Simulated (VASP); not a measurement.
Wanted: the native input for a VASP 6.6.1 run.

```yaml
Task: single point
Functional: PBEsol
Potentials_or_basis: VASP PAW PBE potentials, release 64 (Gd, Si)
Cutoff: 520 eV
k_mesh: 8 × 8 × 7
Occupations: fermi-dirac, width 0.1 eV
Spin: collinear spin, ferromagnetic start
Starting_moments: "[7.0, 0.0, 0.0] μB"
Dipole_correction: no
Further_INCAR_settings: ALGO = Normal; EDIFF = 1e-07; NBANDS = 24
```

The structure of GdSi2 lies in POSCAR:

```
GdSi2
1.0
    4.1647891361      0.0000000000      0.0000000000
   -2.0823945629      3.6068131948      0.0000000000
    0.0000000000      0.0000000000      4.1772963927
Gd Si
1 2
Direct
    0.0000000000      0.0000000000      0.0000000000
    0.6666666667      0.3333333333      0.5000000000
    0.3333333333      0.6666666667      0.5000000000
```

These files were run (other wordings do the same):

INCAR

```
SYSTEM = GdSi2
ALGO = Normal ; EDIFF = 1E-7
ENCUT = 520 ; GGA = PS
ISIF = 2 ; ISMEAR = -1
ISPIN = 2 ; LASPH = .True.
LCHARG = .False. ; LMAXMIX = 6
LORBIT = 11 ; LREAL = .False.
LWAVE = .False. ; MAGMOM = 7 0 0
NBANDS = 24 ; NELM = 150
PREC = Accurate ; SIGMA = 0.1
```

KPOINTS

```
k-points
0
Gamma
  8 8 7
  0 0 0
```

Potentials or basis: VASP PAW PBE potentials, release 64 (Gd, Si).

Command:

```console
$ cat potpaw_PBE.64/Gd/POTCAR potpaw_PBE.64/Si/POTCAR > POTCAR
$ mpirun -np 1 vasp_std > vasp.out
```

It gave:

```yaml
Pressure: -7.5 GPa
Net_moment: 6.76 μB per cell
Site_moments: Gd +6.70; Si -0.03 μB
Valence_electrons_inside_the_program's_atomic_spheres: Gd 15.18; Si 1.63
```

Caveat: the PAW data sets were made with another functional, which shifts forces and pressure a little.

It took 100 s on 1 thread of Intel(R) Xeon(R) 6975P-C (Granite Rapids), with other jobs on the host, peak memory 0.27 GiB.
